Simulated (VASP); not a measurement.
# TaRu (P4/mmm) in VASP: a series of runs

Aim: see how the results for TaRu move with the level of theory and the settings. Levels: r2SCAN+D3(BJ), RPBE+D3, r2SCAN. Tasks: equation of state, band structure.

Everything below comes from runs of VASP 6.6.1. Logs are shortened: lines on timing, memory, paths and dates and some standing lists are left out, and cuts for length are marked.

## (1) The crystal as given

The structure is tetragonal, space group P4/mmm (No. 123). Conventional cell: a = 3.053 Å, b = 3.053 Å, c = 3.389 Å, α = 90.00°, β = 90.00°, γ = 90.00°. Ta (site symmetry 4/mmm) has 8 Ru at 2.74 Å and 4 Ta at 3.05 Å as nearest neighbours. Around Ru (site symmetry 4/mmm) lie 8 Ta at 2.74 Å and 4 Ru at 3.05 Å.

## (2) Equation of state, r2SCAN+D3(BJ)

run.py

```python
from ase.calculators.vasp import Vasp
from ase.eos import EquationOfState
from ase.io import Trajectory
from ase.io import read
from ase.units import GPa

atoms = read('TaRu.xyz')
calc = Vasp(
    directory='calc',
    xc='r2scan',
    pp='PBE',
    setups='gw',
    prec='Accurate',
    encut=600,
    ediff=0.0001,
    ismear=1,
    sigma=0.1,
    lreal=False,
    lasph=True,
    nelm=80,
    algo='Normal',
    isif=2,
    lwave=False,
    lcharg=False,
    lmixtau=True,
    ivdw=12,
    vdw_s6=1.0,
    vdw_s8=0.78981345,
    vdw_a1=0.49484001,
    vdw_a2=5.73083694,
    kpts=[9, 9, 8],
    gamma=False,
)
atoms.calc = calc
cell = atoms.cell.copy()
volumes, energies = [], []
traj = Trajectory('eos.traj', 'w')
for x in [0.94, 0.96, 0.98, 1.0, 1.02, 1.04, 1.06]:
    atoms.set_cell(cell * x ** (1 / 3), scale_atoms=True)
    volumes.append(atoms.get_volume())
    energies.append(atoms.get_potential_energy())
    traj.write(atoms)
    print(f'{x:5.2f} {volumes[-1]:12.5f} {energies[-1]:14.6f}')

v0, e0, B = EquationOfState(volumes, energies, eos='murnaghan').fit()
print(f'V0 = {v0:.4f} A^3, E0 = {e0:.6f} eV, B = {B / GPa:.2f} GPa')
```

TaRu.xyz

```xyz
2
Lattice="3.0530000000 0.0000000000 0.0000000000 0.0000000000 3.0530000000 0.0000000000 0.0000000000 0.0000000000 3.3890000000" Properties=species:S:1:pos:R:3 pbc="T T T"
Ta     1.5265000000      1.5265000000      1.6945000000
Ru     0.0000000000      0.0000000000      0.0000000000
```

Potentials or basis: VASP PAW PBE potentials, release 64 (Ta_sv_GW, Ru_sv_GW).

Command:

```bash
python run.py
```

What it wrote:

```text
0.94     29.69293     -77.502562
 0.96     30.32469     -77.543748
 0.98     30.95646     -77.559456
 1.00     31.58822     -77.552731
 1.02     32.21999     -77.524717
 1.04     32.85175     -77.478219
 1.06     33.48352     -77.414949
V0 = 31.0675 A^3, E0 = -77.559932 eV, B = 280.08 GPa
```

OUTCAR:

```text
ENCUT = 600.000000
   EDIFF = 1.00e-04
   METAGGA = R2SCAN
   PREC = Accurate
   ISIF = 2
   ISMEAR = 1
   NELM = 80
   IVDW = 12
   LASPH = .TRUE.
   LREAL = .FALSE.
 IVDW          = 12

 ion  position               nearest neighbor table
   1  0.500  0.500  0.500-   2 2.80   2 2.80   2 2.80   2 2.80   2 2.80   2 2.80   2 2.80   2 2.80

   2  0.000  0.000  0.000-   1 2.80   1 2.80   1 2.80   1 2.80   1 2.80   1 2.80   1 2.80   1 2.80

  LATTYP: Found a simple tetragonal cell.
 ALAT       =     3.1128779469
 C/A-ratio  =     1.1100556829

  Lattice vectors:

 A1 = (   3.1128779469,   0.0000000000,   0.0000000000)
 A2 = (   0.0000000000,   3.1128779469,   0.0000000000)
 A3 = (   0.0000000000,   0.0000000000,   3.4554678552)

Analysis of symmetry for initial positions (statically):
=====================================================================
 Subroutine PRICEL returns:
 Original cell was already a primitive cell.

 Routine SETGRP: Setting up the symmetry group for a
 simple tetragonal supercell.

 Subroutine GETGRP returns: Found 16 space group operations
 (whereof 16 operations were pure point group operations)
 out of a pool of 16 trial point group operations.

The static configuration has the point symmetry D_4h.

Analysis of symmetry for dynamics (positions and initial velocities):
=====================================================================
 Subroutine PRICEL returns:
 Original cell was already a primitive cell.

 Routine SETGRP: Setting up the symmetry group for a
 simple tetragonal supercell.

 Subroutine GETGRP returns: Found 16 space group operations
 (whereof 16 operations were pure point group operations)
 out of a pool of 16 trial point group operations.

The dynamic configuration has the point symmetry D_4h.

 Subroutine INISYM returns: Found 16 space group operations
 (whereof 16 operations are pure point group operations),
 and found     1 'primitive' translations

----------------------------------------------------------------------------------------

                                     Primitive cell

  volume of cell :      33.4835

  direct lattice vectors                    reciprocal lattice vectors
     3.112877947  0.000000000  0.000000000     0.321246132  0.000000000  0.000000000
     0.000000000  3.112877947  0.000000000     0.000000000  0.321246132  0.000000000
     0.000000000  0.000000000  3.455467855     0.000000000  0.000000000  0.289396412

  length of vectors
     3.112877947  3.112877947  3.455467855     0.321246132  0.321246132  0.289396412

  position of ions in fractional coordinates (direct lattice)
     0.500000000  0.500000000  0.500000000
     0.000000000  0.000000000  0.000000000

  ion indices of the primitive-cell ions
   primitive index   ion index
                 1           1
                 2           2

----------------------------------------------------------------------------------------

 KPOINTS: KPOINTS created by Atomic Simulation Env

Automatic generation of k-mesh.
 Grid dimensions read from file:
 generate k-points for:    9    9    8

 Generating k-lattice:

  Cartesian coordinates                     Fractional coordinates (reciprocal lattice)
     0.035694015  0.000000000  0.000000000     0.111111111  0.000000000  0.000000000
     0.000000000  0.035694015  0.000000000     0.000000000  0.111111111  0.000000000
     0.000000000  0.000000000  0.036174552     0.000000000  0.000000000  0.125000000

  Length of vectors
     0.035694015  0.035694015  0.036174552

  Shift w.r.t. Gamma in fractional coordinates (k-lattice)
     0.000000000  0.000000000  0.500000000

 Subroutine IBZKPT returns following result:
 ===========================================

 Found     60 irreducible k-points:

 Following reciprocal coordinates:
            Coordinates               Weight
  0.000000  0.000000  0.062500      2.000000
  0.111111  0.000000  0.062500      8.000000
  0.222222  0.000000  0.062500      8.000000
  0.333333  0.000000  0.062500      8.000000
  0.444444  0.000000  0.062500      8.000000
  0.111111  0.111111  0.062500      8.000000
[... 16 lines left out ...]
  0.333333  0.111111  0.187500     16.000000
  0.444444  0.111111  0.187500     16.000000
 [... further k-points ...]
   k-points           NKPTS =     60   k-points in BZ     NKDIM =     60   number of bands    NBANDS=     18
   number of dos      NEDOS =    301   number of ions     NIONS =      2
   total plane-waves  NPLWV =  21952
   dimension x,y,z NGX =    28 NGY =   28 NGZ =   28
   dimension x,y,z NGXF=    56 NGYF=   56 NGZF=   56
   ions per type =               1   1
   NGX,Y,Z   is equivalent  to a cutoff of  14.95, 14.95, 13.47 a.u.
   NGXF,Y,Z  is equivalent  to a cutoff of  29.91, 29.91, 26.94 a.u.
 SYSTEM =  unknown system
   PREC   = accura    normal or accurate (medium, high low for compatibility)
   ISTART =      0    job   : 0-new  1-cont  2-samecut
   ICHARG =      2    charge: 1-file 2-atom 10-const
   ISPIN  =      1    spin polarized calculation?
   LNONCOLLINEAR =      F non collinear calculations
   LSORBIT =      F    spin-orbit coupling
   LASPH  =      T    aspherical Exc in radial PAW
   ENCUT  =  600.0 eV  44.10 Ry    6.64 a.u.   6.22  6.22  6.90*2*pi/ulx,y,z
   NELM   =     80;   NELMIN=  2; NELMDL=  0     # of ELM steps
   EDIFF  = 0.1E-03   stopping-criterion for ELM
   LREAL  =      F    real-space projection
   EDIFFG = 0.1E-02   stopping-criterion for IOM
   NSW    =      0    number of steps for IOM
   IBRION =     -1    ionic relax: 0-MD 1-quasi-New 2-CG
   NFREE  =      0    steps in history (QN), initial steepest desc. (CG)
   ISIF   =      2    stress and relaxation
   ISYM   =      2    0-nonsym 1-usesym 2-fastsym
   POTIM  = 0.5000    time-step for ionic-motion
   TEBEG  =    0.0;   TEEND  =   0.0 temperature during run
   PSTRESS=    0.0 pullay stress
   NELECT =      29.0000    total number of electrons
   NUPDOWN=      -1.0000    fix difference up-down
   EMIN   =  10.00;   EMAX   =-10.00  energy-range for DOS
   EFERMI =   0.00;   METHOD = LEGACY
   ISMEAR =     1;   SIGMA  =   0.10  broadening in eV -4-tet -1-fermi 0-gaus
   EFERMI_NEDOS =   21; number of points for ismear=-14 and -15
   IALGO  =     38    algorithm
   IMIX   =      4    mixing-type and parameters
     AMIX     =   0.40;   BMIX     =  1.00
     AMIX_MAG =   1.60;   BMIX_MAG =  1.00
  volume/ion in A,a.u.               =      16.74       112.98
  Fermi-wavevector in a.u.,A,eV,Ry     =   1.560500  2.948918 33.132373  2.435161
  Thomas-Fermi vector in A             =   2.663703
   LORBIT       =      0    0 simple, 1 ext, 2 COOP (PROOUT), +10 PAW based schemes
   METAGGA = R2SCAN    functional components
   LHFCALC =     F    Hartree Fock is set to
   AEXX    =    0.0000 exact exchange contribution
   IVDW    =    12    specifies the selected vdW correction
   LEPSILON=     F    determine dielectric tensor
   LRPA    =     F    only Hartree local field effects (RPA)
 non-spin polarized calculation
 Methfessel and Paxton  Order N= 1 SIGMA  =   0.10
  energy-cutoff  :      600.00
  volume of cell :       33.48
 maximum number of plane-waves:      1132
 NGX is ok and might be reduce to    28
   NGX = 13   NGY = 13   NGZ = 13

 number of electron      29.0000001 magnetization

 Free energy of the ion-electron system (eV)
  ---------------------------------------------------
  ext. energy  EPLUGINS =         0.00000000
  ---------------------------------------------------
  free energy    TOTEN  =       -76.84642654 eV

  energy without entropy =      -76.84719064  energy(sigma->0) =      -76.84668124

 E-fermi :  11.0559     XC(G=0): -14.3946

 val. band max:       11.0069842823   @ k =   0.1111   0.0000   0.1875
 cond. band min:      11.0909392151   @ k =   0.3333   0.0000   0.0625
 fundamental gap:      0.0839549328
 Fermi energy:        11.0559431423

 k-point     1 :       0.0000    0.0000    0.0625
  band No.  band energies     occupation
      1     -64.1106      2.00000
      2     -59.7289      2.00000
      3     -33.2849      2.00000
      4     -33.2798      2.00000
      5     -33.2798      2.00000
      6     -25.3287      2.00000
[... 10 lines left out ...]
     17      15.0000      0.00000
     18      15.0080      0.00000

 k-point     2 :       0.1111    0.0000    0.0625
  band No.  band energies     occupation
      1     -64.1092      2.00000
      2     -59.7272      2.00000
      3     -33.2955      2.00000
      4     -33.2818      2.00000
      5     -33.2776      2.00000
      6     -25.3278      2.00000
[... 10 lines left out ...]
     17      13.7792      0.00000
     18      14.2393      0.00000

 k-point     3 :       0.2222    0.0000    0.0625
  band No.  band energies     occupation
      1     -64.1057      2.00000
      2     -59.7227      2.00000
      3     -33.3351      2.00000
      4     -33.2749      2.00000
      5     -33.2721      2.00000
      6     -25.3710      2.00000
[... 10 lines left out ...]
     17      12.6416     -0.00000
     18      13.1077      0.00000

 k-point     4 :       0.3333    0.0000    0.0625
  band No.  band energies     occupation
      1     -64.1018      2.00000
      2     -59.7177      2.00000
      3     -33.3799      2.00000
      4     -33.2671      2.00000
      5     -33.2660      2.00000
      6     -25.5017      2.00000
[... 375 lines left out ...]
      4     -33.2878      2.00000
      5     -33.2838      2.00000
      6     -25.3717      2.00000
[... 10 lines left out ...]
     17      12.5688     -0.00000
     18      12.9711     -0.00000

 k-point    23 :       0.3333    0.1111    0.1875
  band No.  band energies     occupation
      1     -64.0998      2.00000
      2     -59.7147      2.00000
      3     -33.3813      2.00000
      4     -33.2820      2.00000
      5     -33.2795      2.00000
      6     -25.4860      2.00000
[... 10 lines left out ...]
     17      12.6159     -0.00000
     18      12.8799     -0.00000

 k-point    24 :       0.4444    0.1111    0.1875
  band No.  band energies     occupation
      1     -64.0974      2.00000
      2     -59.7111      2.00000
      3     -33.4118      2.00000
      4     -33.2796      2.00000
      5     -33.2751      2.00000
      6     -25.5650      2.00000
[... 10 lines left out ...]
     17      12.2628     -0.00000
     18      13.6708      0.00000

 [... further k-points ...]

------------------------ aborting loop because EDIFF is reached ----------------------------------------

 Edisp (eV)   -0.56827

 E8    (eV) :    -0.2265

  FORCE on cell =-STRESS in cart. coord.  units (eV):
  Direction    XX          YY          ZZ          XY          YZ          ZX
  --------------------------------------------------------------------------------------
  -------------------------------------------------------------------------------------
  Total      -3.78370    -3.78370    -3.26200     0.00000     0.00000     0.00000
  in kB    -181.04891  -181.04891  -156.08592     0.00000     0.00000     0.00000
  external pressure =     -172.73 kB  Pullay stress =        0.00 kB

 VOLUME and BASIS-vectors are now :
 -----------------------------------------------------------------------------
  energy-cutoff  :      600.00
  volume of cell :       33.48
      direct lattice vectors                 reciprocal lattice vectors
     3.112877947  0.000000000  0.000000000     0.321246132  0.000000000  0.000000000
     0.000000000  3.112877947  0.000000000     0.000000000  0.321246132  0.000000000
     0.000000000  0.000000000  3.455467855     0.000000000  0.000000000  0.289396412

 POSITION                                       TOTAL-FORCE (eV/Angst)
 -----------------------------------------------------------------------------------
      1.55644      1.55644      1.72773         0.000000      0.000000      0.000000
      0.00000      0.00000      0.00000         0.000000      0.000000      0.000000
 -----------------------------------------------------------------------------------
    total drift:                               -0.000000      0.000000      0.000000

  FREE ENERGIE OF THE ION-ELECTRON SYSTEM (eV)
  ---------------------------------------------------
  free  energy   TOTEN  =       -77.4146944337 eV

  energy  without entropy=      -77.4154585258  energy(sigma->0) =      -77.41494913
```

INCAR:

```text
ENCUT = 600.000000
SIGMA = 0.100000
VDW_S6 = 1.000000
VDW_S8 = 0.789813
VDW_A1 = 0.494840
VDW_A2 = 5.730837
EDIFF = 1.00e-04
ALGO = Normal
METAGGA = R2SCAN
PREC = Accurate
ISIF = 2
ISMEAR = 1
NELM = 80
IVDW = 12
LASPH = .TRUE.
LCHARG = .FALSE.
LWAVE = .FALSE.
LMIXTAU = .TRUE.
LREAL = .FALSE.
```

Run time: 12 min. Hardware: 1 thread of Intel Xeon Platinum 8488C (Sapphire Rapids), shared host; peak memory 0.23 GiB.

These settings aren't checked as converged (typed here: EDIFF = 0.0001; shifted = yes): the numbers below hold their error.

Results:

- Equilibrium volume: 15.53 Å³/atom
- Bulk modulus at fixed shape and positions: 280 GPa
- Pressure derivative of the bulk modulus: 4.0

Caveat: the cell was scaled at fixed shape and fractional positions, which overstates the stiffness of a crystal with free parameters, most of all of layers and chains; the PAW data sets were made with another functional, which shifts forces and pressure a little.

[end of part 1 of 3]
